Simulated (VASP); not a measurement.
A run of VASP 6.6.1:

File INCAR:

```
PREC = Accurate ; ENCUT = 900
EDIFF = 1E-8 ; ISMEAR = 0
SIGMA = 0.02 ; LREAL = False
LASPH = True ; NELM = 100
ALGO = Normal ; ISIF = 2
LWAVE = False ; LCHARG = False
GGA = PE ; ADDGRID = False
```

KPOINTS

```
Automatic mesh
0
Gamma
  6 6 6
```

The input POSCAR:

```
KCaF3
1.0
    4.4817260000      0.0000000000      0.0000000000
    0.0000000000      4.4817260000      0.0000000000
    0.0000000000      0.0000000000      4.4817260000
Ca K F
1 1 3
Direct
    0.0000000000      0.0000000000      0.0000000000
    0.5000000000      0.5000000000      0.5000000000
    0.5000000000      0.0000000000      0.0000000000
    0.0000000000      0.0000000000      0.5000000000
    0.0000000000      0.5000000000      0.0000000000
```

Potentials or basis: VASP PAW PBE potentials, release 64 (Ca_pv, K_pv, F).

Run with:

```sh
$ cat potpaw_PBE.64/Ca_pv/POTCAR potpaw_PBE.64/K_pv/POTCAR potpaw_PBE.64/F/POTCAR > POTCAR
$ mpirun -np 1 vasp_std > vasp.out
```

Hardware: 1 thread of Intel(R) Xeon(R) 6975P-C (Granite Rapids), on a shared host.

Question: Estimate the wall time of this run.

Answer: Run time: 68 s on 1 thread of Intel(R) Xeon(R) 6975P-C (Granite Rapids), with other jobs on the host, peak memory 0.38 GiB. Counts: scf iterations 17, k points 20.
